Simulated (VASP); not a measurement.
Input of a VASP 6.6.1 run:

Contents of INCAR:

```
ALGO = Fast
EDIFF = 1E-6
ENCUT = 520
GGA = PE
ISIF = 2
ISMEAR = 0
LASPH = T
LCHARG = T
LELF = T
LREAL = Auto
LVHAR = T
LWAVE = F
NBANDS = 80
NELM = 100
PREC = Accurate
SIGMA = 0.1
```

Contents of KPOINTS:

```
k-points
0
Gamma
  2 2 3
```

Contents of POSCAR:

```
Li15Pt8
1.0
    8.3959460000      0.0000005800      0.0000000000
   -4.1979735000      7.2711097100      0.0000000000
    0.0000000000      0.0000000000      5.3074380000
Li Pt
15 8
Direct
    0.3185517683      0.1917469095      0.2497724891
    0.1710391129      0.3352808578      0.7498269410
    0.3344756189      0.1642714597      0.7497576043
    0.1741621028      0.8368448754      0.2498651892
    0.3185581565      0.6263388942      0.2498535075
    0.1669822653      0.8332523019      0.7498714069
    0.3344729372      0.6697249801      0.7498531306
    0.6804768505      0.3073201608      0.2498925093
    0.9994844253      0.2495064017      0.2498303325
    0.6645878052      0.3347808947      0.7499009880
    0.8280156889      0.1637690211      0.7498211001
    0.6804831205      0.8726892948      0.2498135635
    0.8249051510      0.6622154958      0.2498026355
    0.6645847352      0.8293283770      0.7498084763
    0.8320744075      0.6657985796      0.7497941568
   -0.0004748486     -0.0102384646     -0.0016437309
   -0.0004723069     -0.0102405276      0.5012682202
   -0.0004749031      0.5092918616     -0.0016056711
   -0.0004723934      0.5092902113      0.5013055263
    0.4912617058     -0.0046008500      0.0001609063
    0.4912640004     -0.0046146030      0.4995287745
    0.5077987644      0.5036677827      0.0001341514
    0.5078014163      0.5036540297      0.4995039038
```

Potentials or basis: VASP PAW PBE potentials, release 64 (Li_sv, Pt).

Run with:

```bash
$ cat potpaw_PBE.64/Li_sv/POTCAR potpaw_PBE.64/Pt/POTCAR > POTCAR
$ mpirun -np 1 vasp_std > vasp.out
```

Estimate the largest force.

0.004 eV/Å.

What does it give for the band gap on the k mesh?

None (metal or under the smearing width).

Forces in eV/Å, atoms in the order of the input:
```
Li   0.000 -0.002  0.000
Li   0.002  0.003 -0.001
Li   0.003 -0.002  0.000
Li  -0.002 -0.001  0.000
Li  -0.002  0.002  0.000
Li   0.003  0.002  0.000
Li  -0.001  0.002  0.000
Li   0.000  0.003  0.000
Li  -0.001 -0.002  0.000
Li  -0.002  0.002  0.000
Li   0.001  0.003  0.001
Li   0.002 -0.002  0.001
Li  -0.002  0.001  0.000
Li   0.001 -0.003 -0.001
Li  -0.001  0.000  0.001
Pt  -0.001  0.001 -0.002
Pt  -0.001  0.002  0.001
Pt   0.001 -0.001 -0.002
Pt   0.002 -0.002  0.000
Pt  -0.002 -0.001 -0.001
Pt  -0.002 -0.001  0.002
Pt  -0.001 -0.001 -0.001
Pt   0.001  0.000  0.002
```

Caveat: the k mesh is coarse (spacing up to 0.43 Å⁻¹), so the values aren't converged. Spin-orbit coupling is left out, which matters for the levels of Pt.

Time and hardware: the PBE single point behind this (23 atoms in its input) took 15 min on one MPI rank of Intel Xeon Platinum 8488C (Sapphire Rapids). The host was shared with other jobs, which can slow a run.
